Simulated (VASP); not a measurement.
# Cd16Te11Se5 (P1) in VASP: single point with PBE

Aim: the single point of Cd16Te11Se5 with PBE.

All numbers are computed with VASP 6.6.1; they aren't measurements. Logs are shortened: lines on timing, memory, paths and dates and some standing lists are left out, and cuts for length are marked.

### 1 The cell of the first run

The typed cell holds 32 atoms: a = 6.446 Å, b = 13.013 Å, c = 13.014 Å, α = 90.01°, β = 89.99°, γ = 90.01°.

### 2 Single point, PBE

Contents of INCAR:

```
SYSTEM = Cd16Te11Se5
PREC     = Accurate       ! precision mode
ENCUT    = 520            ! plane-wave cutoff, eV
EDIFF    = 1E-7           ! SCF threshold, eV
ISMEAR   = -1             ! smearing method
SIGMA    = 0.01           ! smearing width, eV
LREAL    = Auto         
LASPH    = .TRUE.         ! aspherical terms in the spheres
NELM     = 100            ! most SCF steps
ALGO     = Normal         ! electronic algorithm
ISIF     = 2              ! what is computed and relaxed
LWAVE    = .FALSE.        ! write WAVECAR
LCHARG   = .FALSE.        ! write CHGCAR
GGA      = PE             ! functional
NBANDS   = 166            ! bands
```

Contents of KPOINTS:

```
regular mesh
0
G
  4 1 1
  0 0 0
```

Contents of POSCAR:

```
Cd16Te11Se5
1.0
    6.4457800000     -0.0003400000      0.0004400000
   -0.0006900000     13.0131300000     -0.0013900000
    0.0008700000     -0.0013900000     13.0135300000
Se Cd Te
5 16 11
Direct
    0.2496000000      0.3777200000      0.6286700000
    0.2483000000      0.8677800000      0.1186800000
    0.7496500000      0.6303600000      0.1186200000
    0.2491600000      0.6282900000      0.8792600000
    0.7496200000      0.8676400000      0.8813300000
    0.9997000000      0.9862300000      0.9992600000
    0.9972000000      0.2496300000      0.2490300000
    0.4816900000      0.9908700000      0.2418800000
    0.5003500000      0.2497400000      0.9993100000
    0.9970100000      0.9980300000      0.5005500000
    0.0100800000      0.2553200000      0.7470300000
    0.5175500000      0.9913600000      0.7594600000
    0.4875000000      0.2558900000      0.5069500000
    0.9977600000      0.5127200000      0.9989900000
    0.9997900000      0.7483400000      0.2371700000
    0.5175900000      0.5084900000      0.2423600000
    0.4978100000      0.7481400000      0.9991500000
    0.0099300000      0.4960100000      0.5063100000
    0.9977800000      0.7480200000      0.7637300000
    0.4736200000      0.5027600000      0.7537200000
    0.5000500000      0.7482700000      0.5007300000
    0.2512700000      0.1238600000      0.3748400000
    0.2488800000      0.3805900000      0.1230500000
    0.7492100000      0.1185100000      0.1227700000
    0.7477000000      0.3772700000      0.3764400000
    0.2480700000      0.1203800000      0.8755900000
    0.7477700000      0.1254600000      0.6282800000
    0.7492700000      0.3803000000      0.8742600000
    0.2479300000      0.6245700000      0.3713200000
    0.7491000000      0.8717300000      0.3694800000
    0.2487400000      0.8721100000      0.6315300000
    0.7492600000      0.6233400000      0.6312600000
```

Potentials or basis: VASP PAW PBE potentials, release 64 (Se, Cd, Te).

The run is started by

```
$ cat potpaw_PBE.64/Se/POTCAR potpaw_PBE.64/Cd/POTCAR potpaw_PBE.64/Te/POTCAR > POTCAR
$ mpirun -np 1 vasp_std > vasp.out
```

OUTCAR:

```text
SYSTEM = Cd16Te11Se5
   PREC = Accurate
   ENCUT = 520
   EDIFF = 1E-7
   ISMEAR = -1
   LREAL = Auto
   LASPH = .TRUE.
   NELM = 100
   ISIF = 2
   GGA = PE

 ion  position               nearest neighbor table
   1  0.250  0.378  0.629-  11 2.70  18 2.70  13 2.72  20 2.72
   2  0.248  0.868  0.119-  15 2.71   6 2.71   8 2.72  17 2.73
   3  0.750  0.630  0.119-  14 2.71  15 2.71  16 2.71  17 2.72
   4  0.249  0.628  0.879-  14 2.70  19 2.70  20 2.73  17 2.73
   5  0.750  0.868  0.881-  19 2.71   6 2.71  12 2.71  17 2.72
   6  1.000  0.986  0.999-   5 2.71   2 2.71  24 2.86  26 2.86
[... 24 lines left out ...]
  31  0.249  0.872  0.632-  21 2.85  12 2.86  19 2.86  10 2.87
  32  0.749  0.623  0.631-  21 2.85  20 2.86  19 2.86  18 2.87

  LATTYP: Found a triclinic cell.
 ALAT       =    14.5231785218
 B/A-ratio  =     1.2670547288
 C/A-ratio  =     0.4438270875
 COS(alpha) =     0.0000207531
 COS(beta)  =     0.4439481628
 COS(gamma) =     0.6335560531

  Lattice vectors:

 A1 = (  -6.4466500000,   0.0017300000, -13.0139700000)
 A2 = (  -0.0001800000, -13.0117400000, -13.0121400000)
 A3 = (  -6.4457800000,   0.0003400000,  -0.0004400000)

Analysis of symmetry for initial positions (statically):
=====================================================================
 Subroutine PRICEL returns:
 Original cell was already a primitive cell.

 Routine SETGRP: Setting up the symmetry group for a
 triclinic supercell.

 Subroutine GETGRP returns: Found  1 space group operations
 (whereof  1 operations were pure point group operations)
 out of a pool of  2 trial point group operations.

The static configuration has the point symmetry C_1 .

Analysis of symmetry for dynamics (positions and initial velocities):
=====================================================================
 Subroutine PRICEL returns:
 Original cell was already a primitive cell.

 Routine SETGRP: Setting up the symmetry group for a
 triclinic supercell.

 Subroutine GETGRP returns: Found  1 space group operations
 (whereof  1 operations were pure point group operations)
 out of a pool of  2 trial point group operations.

The dynamic configuration has the point symmetry C_1 .

 Subroutine INISYM returns: Found  1 space group operations
 (whereof  1 operations are pure point group operations),
 and found     1 'primitive' translations

----------------------------------------------------------------------------------------

                                     Primitive cell

  volume of cell :    1091.5719

  direct lattice vectors                    reciprocal lattice vectors
     6.445780000 -0.000340000  0.000440000     0.155140263  0.000008225 -0.000010371
    -0.000690000 13.013130000 -0.001390000     0.000004053  0.076845464  0.000008208
     0.000870000 -0.001390000 13.013530000    -0.000005245  0.000008208  0.076843102

  length of vectors
     6.445780024 13.013130093 13.013530103     0.155140264  0.076845465  0.076843103

  position of ions in fractional coordinates (direct lattice)
     0.249600000  0.377720000  0.628670000
     0.248300000  0.867780000  0.118680000
     0.749650000  0.630360000  0.118620000
     0.249160000  0.628290000  0.879260000
     0.749620000  0.867640000  0.881330000
     0.999700000  0.986230000  0.999260000
[... 24 lines left out ...]
     0.248740000  0.872110000  0.631530000
     0.749260000  0.623340000  0.631260000

  ion indices of the primitive-cell ions
   primitive index   ion index
                 1           1
                 2           2
                 3           3
                 4           4
                 5           5
                 6           6
[... 24 lines left out ...]
                31          31
                32          32

----------------------------------------------------------------------------------------

 KPOINTS: regular mesh

Automatic generation of k-mesh.
 Grid dimensions read from file:
 generate k-points for:    4    1    1

 Generating k-lattice:

  Cartesian coordinates                     Fractional coordinates (reciprocal lattice)
     0.038785066  0.000002056 -0.000002593     0.250000000 -0.000000000  0.000000000
     0.000004053  0.076845464  0.000008208     0.000000000  1.000000000  0.000000000
    -0.000005245  0.000008208  0.076843102     0.000000000  0.000000000  1.000000000

  Length of vectors
     0.038785066  0.076845465  0.076843103

  Shift w.r.t. Gamma in fractional coordinates (k-lattice)
     0.000000000  0.000000000  0.000000000

 -----------------------------------------------------------------------------
|                                                                             |
|           W    W    AA    RRRRR   N    N  II  N    N   GGGG   !!!           |
|           W    W   A  A   R    R  NN   N  II  NN   N  G    G  !!!           |
|           W    W  A    A  R    R  N N  N  II  N N  N  G       !!!           |
|           W WW W  AAAAAA  RRRRR   N  N N  II  N  N N  G  GGG   !            |
|           WW  WW  A    A  R   R   N   NN  II  N   NN  G    G                |
|           W    W  A    A  R    R  N    N  II  N    N   GGGG   !!!           |
|                                                                             |
|     Your reciprocal lattice and k-lattice belong to different lattice       |
|     classes:                                                                |
|                                                                             |
|        The reciprocal lattice is base-centered monoclinic,                  |
|        whereas your k-lattice is triclinic.                                 |
|                                                                             |
|     Results are often still useful ...                                      |
|                                                                             |
 -----------------------------------------------------------------------------

 Subroutine IBZKPT returns following result:
 ===========================================

 Found      3 irreducible k-points:

 Following reciprocal coordinates:
            Coordinates               Weight
  0.000000  0.000000  0.000000      1.000000
  0.250000 -0.000000  0.000000      2.000000
  0.500000 -0.000000  0.000000      1.000000
   k-points           NKPTS =      3   k-points in BZ     NKDIM =      3   number of bands    NBANDS=    166
   number of dos      NEDOS =    301   number of ions     NIONS =     32
   total plane-waves  NPLWV = 460992
   dimension x,y,z NGX =    48 NGY =   98 NGZ =   98
   dimension x,y,z NGXF=    96 NGYF=  196 NGZF=  196
   ions per type =               5  16  11
   NGX,Y,Z   is equivalent  to a cutoff of  12.38, 12.52, 12.52 a.u.
   NGXF,Y,Z  is equivalent  to a cutoff of  24.76, 25.04, 25.04 a.u.
 SYSTEM =  Cd16Te11Se5
   PREC   = accura    normal or accurate (medium, high low for compatibility)
   ISTART =      0    job   : 0-new  1-cont  2-samecut
   ICHARG =      2    charge: 1-file 2-atom 10-const
   ISPIN  =      1    spin polarized calculation?
   LNONCOLLINEAR =      F non collinear calculations
   LSORBIT =      F    spin-orbit coupling
   LASPH  =      T    aspherical Exc in radial PAW
   ENCUT  =  520.0 eV  38.22 Ry    6.18 a.u.  11.98 24.20 24.20*2*pi/ulx,y,z
   NELM   =    100;   NELMIN=  2; NELMDL= -5     # of ELM steps
   EDIFF  = 0.1E-06   stopping-criterion for ELM
   LREAL  =      T    real-space projection
   EDIFFG = 0.1E-05   stopping-criterion for IOM
   NSW    =      0    number of steps for IOM
   IBRION =     -1    ionic relax: 0-MD 1-quasi-New 2-CG
   NFREE  =      0    steps in history (QN), initial steepest desc. (CG)
   ISIF   =      2    stress and relaxation
   ISYM   =      2    0-nonsym 1-usesym 2-fastsym
   POTIM  = 0.5000    time-step for ionic-motion
   TEBEG  =    0.0;   TEEND  =   0.0 temperature during run
   PSTRESS=    0.0 pullay stress
   NELECT =     288.0000    total number of electrons
   NUPDOWN=      -1.0000    fix difference up-down
   EMIN   =  10.00;   EMAX   =-10.00  energy-range for DOS
   EFERMI =   0.00;   METHOD = LEGACY
   ISMEAR =    -1;   SIGMA  =   0.01  broadening in eV -4-tet -1-fermi 0-gaus
   EFERMI_NEDOS =   21; number of points for ismear=-14 and -15
   IALGO  =     38    algorithm
   IMIX   =      4    mixing-type and parameters
     AMIX     =   0.40;   BMIX     =  1.00
     AMIX_MAG =   1.60;   BMIX_MAG =  1.00
  volume/ion in A,a.u.               =      34.11       230.20
  Fermi-wavevector in a.u.,A,eV,Ry     =   1.049997  1.984207 15.000348  1.102494
  Thomas-Fermi vector in A             =   2.184983
   LORBIT       =      0    0 simple, 1 ext, 2 COOP (PROOUT), +10 PAW based schemes
   GGA     = PE    functional components
   LHFCALC =     F    Hartree Fock is set to
   AEXX    =    0.0000 exact exchange contribution
   IVDW    =     0    specifies the selected vdW correction
   LEPSILON=     F    determine dielectric tensor
   LRPA    =     F    only Hartree local field effects (RPA)
 non-spin polarized calculation
  energy-cutoff  :      520.00
  volume of cell :     1091.57
 maximum number of plane-waves:     29433
 NGX is ok and might be reduce to    48
   NGX = 23   NGY = 49   NGZ = 49

 number of electron     287.9999987 magnetization

 Free energy of the ion-electron system (eV)
  ---------------------------------------------------
  ext. energy  EPLUGINS =         0.00000000
  ---------------------------------------------------
  free energy    TOTEN  =       -79.83261288 eV

  energy without entropy =      -79.83261288  energy(sigma->0) =      -79.83261288

 E-fermi :   1.7465     XC(G=0):  -8.4108

 val. band max:        1.5192798372   @ k =   0.0000   0.0000   0.0000
 cond. band min:       1.9748475561   @ k =   0.0000   0.0000   0.0000
 fundamental gap:      0.4555677189
 Fermi energy:         1.7465062935

 k-point     1 :       0.0000    0.0000    0.0000
  band No.  band energies     occupation
      1     -10.8205      2.00000
      2     -10.7314      2.00000
      3     -10.6738      2.00000
      4     -10.6616      2.00000
      5     -10.6215      2.00000
      6      -9.1954      2.00000
[... 148 lines left out ...]
    155       4.5312      0.00000
    156       4.6051      0.00000

 k-point     2 :       0.2500   -0.0000    0.0000
  band No.  band energies     occupation
      1     -10.7905      2.00000
      2     -10.7275      2.00000
      3     -10.6719      2.00000
      4     -10.6614      2.00000
      5     -10.6462      2.00000
      6      -9.1432      2.00000
[... 148 lines left out ...]
    155       4.6639      0.00000
    156       4.9617      0.00000

 k-point     3 :       0.5000   -0.0000    0.0000
  band No.  band energies     occupation
      1     -10.7344      2.00000
      2     -10.7223      2.00000
      3     -10.7027      2.00000
      4     -10.6699      2.00000
      5     -10.6569      2.00000
      6      -9.0314      2.00000
[... 148 lines left out ...]
    155       4.6969      0.00000
    156       4.7034      0.00000
 [bands above 156 left out]

------------------------ aborting loop because EDIFF is reached ----------------------------------------

  FORCE on cell =-STRESS in cart. coord.  units (eV):
  Direction    XX          YY          ZZ          XY          YZ          ZX
  --------------------------------------------------------------------------------------
  -------------------------------------------------------------------------------------
  Total        0.9822599      1.1206314      1.1210124      0.0101874      0.0176020     -0.0086240
  in kB        1.4417323      1.6448300      1.6453892      0.0149528      0.0258357     -0.0126581
  external PRESSURE =       1.5773171 kB  Pullay stress =       0.0000000 kB

 VOLUME and BASIS-vectors are now :
 -----------------------------------------------------------------------------
  energy-cutoff  :      520.00
  volume of cell :     1091.57
      direct lattice vectors                 reciprocal lattice vectors
     6.445780000 -0.000340000  0.000440000     0.155140263  0.000008225 -0.000010371
    -0.000690000 13.013130000 -0.001390000     0.000004053  0.076845464  0.000008208
     0.000870000 -0.001390000 13.013530000    -0.000005245  0.000008208  0.076843102

 POSITION                                       TOTAL-FORCE (eV/Angst)
 -----------------------------------------------------------------------------------
      1.60915      4.91436      8.18080         0.003696     -0.001449     -0.010294
      1.59999     11.29228      1.54335         0.009370     -0.000216     -0.008498
      4.83175      8.20254      1.54312        -0.010300     -0.002618     -0.006306
      1.60636      8.17471     11.44151         0.009283     -0.007106      0.003944
      4.83205     11.28923     11.46834        -0.012506      0.005767      0.011016
      6.44404     12.83221     13.00297         0.002413      0.007608      0.001364
[... 24 lines left out ...]
      1.60327     11.34792      8.21733        -0.003770      0.003115     -0.005577
      4.82968      8.11047      8.21438         0.000762     -0.001486     -0.005097
 -----------------------------------------------------------------------------------
    total drift:                               -0.019946      0.008251     -0.031094

  FREE ENERGIE OF THE ION-ELECTRON SYSTEM (eV)
  ---------------------------------------------------
  free  energy   TOTEN  =       -79.8326128810 eV

  energy  without entropy=      -79.8326128809  energy(sigma->0) =      -79.83261288
```

Run time: 17 min. Hardware: 1 thread of Intel Xeon Platinum 8259CL at 2.50GHz (Skylake/Cascade Lake), shared host; peak memory 1.1 GiB.

Results:

```
Free energy            : -79.8326 eV
Pressure               : 0.2 GPa
Largest force          : 0.018 eV/Å
Band gap on the k mesh : 0.46 eV
```

Forces in eV/Å, atoms in the order of the input:
```
Se   0.004 -0.001 -0.010
Se   0.009  0.000 -0.008
Se  -0.010 -0.003 -0.006
Se   0.009 -0.007  0.004
Se  -0.013  0.006  0.011
Cd   0.002  0.008  0.001
Cd  -0.001  0.001 -0.003
Cd  -0.001  0.002  0.003
Cd   0.000  0.000  0.001
Cd   0.001 -0.005  0.002
Cd  -0.003 -0.005  0.010
Cd   0.000  0.000 -0.002
Cd   0.003 -0.003 -0.003
Cd   0.001 -0.010  0.004
Cd   0.002 -0.001  0.008
Cd   0.001 -0.003  0.001
Cd   0.000  0.000  0.001
Cd  -0.003  0.009 -0.004
Cd   0.000  0.001 -0.008
Cd   0.005  0.001  0.002
Cd   0.002 -0.001  0.002
Te   0.007  0.005 -0.003
Te  -0.004  0.003  0.008
Te   0.001 -0.004  0.008
Te  -0.002 -0.001  0.003
Te  -0.006 -0.004 -0.010
Te  -0.001  0.003 -0.007
Te   0.004  0.001 -0.009
Te  -0.004  0.002  0.009
Te   0.000  0.005  0.008
Te  -0.004  0.003 -0.006
Te   0.001 -0.001 -0.005
```

Levels at points of the mesh, in eV from the valence-band top:
```tsv
k point	band 140	band 141	band 142	band 143	band 144	band 145	band 146	band 147	band 148	band 149
(0.00, 0.00, 0.00)	-0.73	-0.68	-0.02	-0.02	0.00	0.46	2.65	2.75	2.77	2.82
(0.50, 0.00, 0.00)	-0.54	-0.52	-0.51	-0.51	-0.48	1.70	1.86	1.87	1.88	2.86
```

Caveat: the k points lie up to 0.48 Å⁻¹ apart; spin-orbit coupling is left out, which moves the levels of the heavy elements.
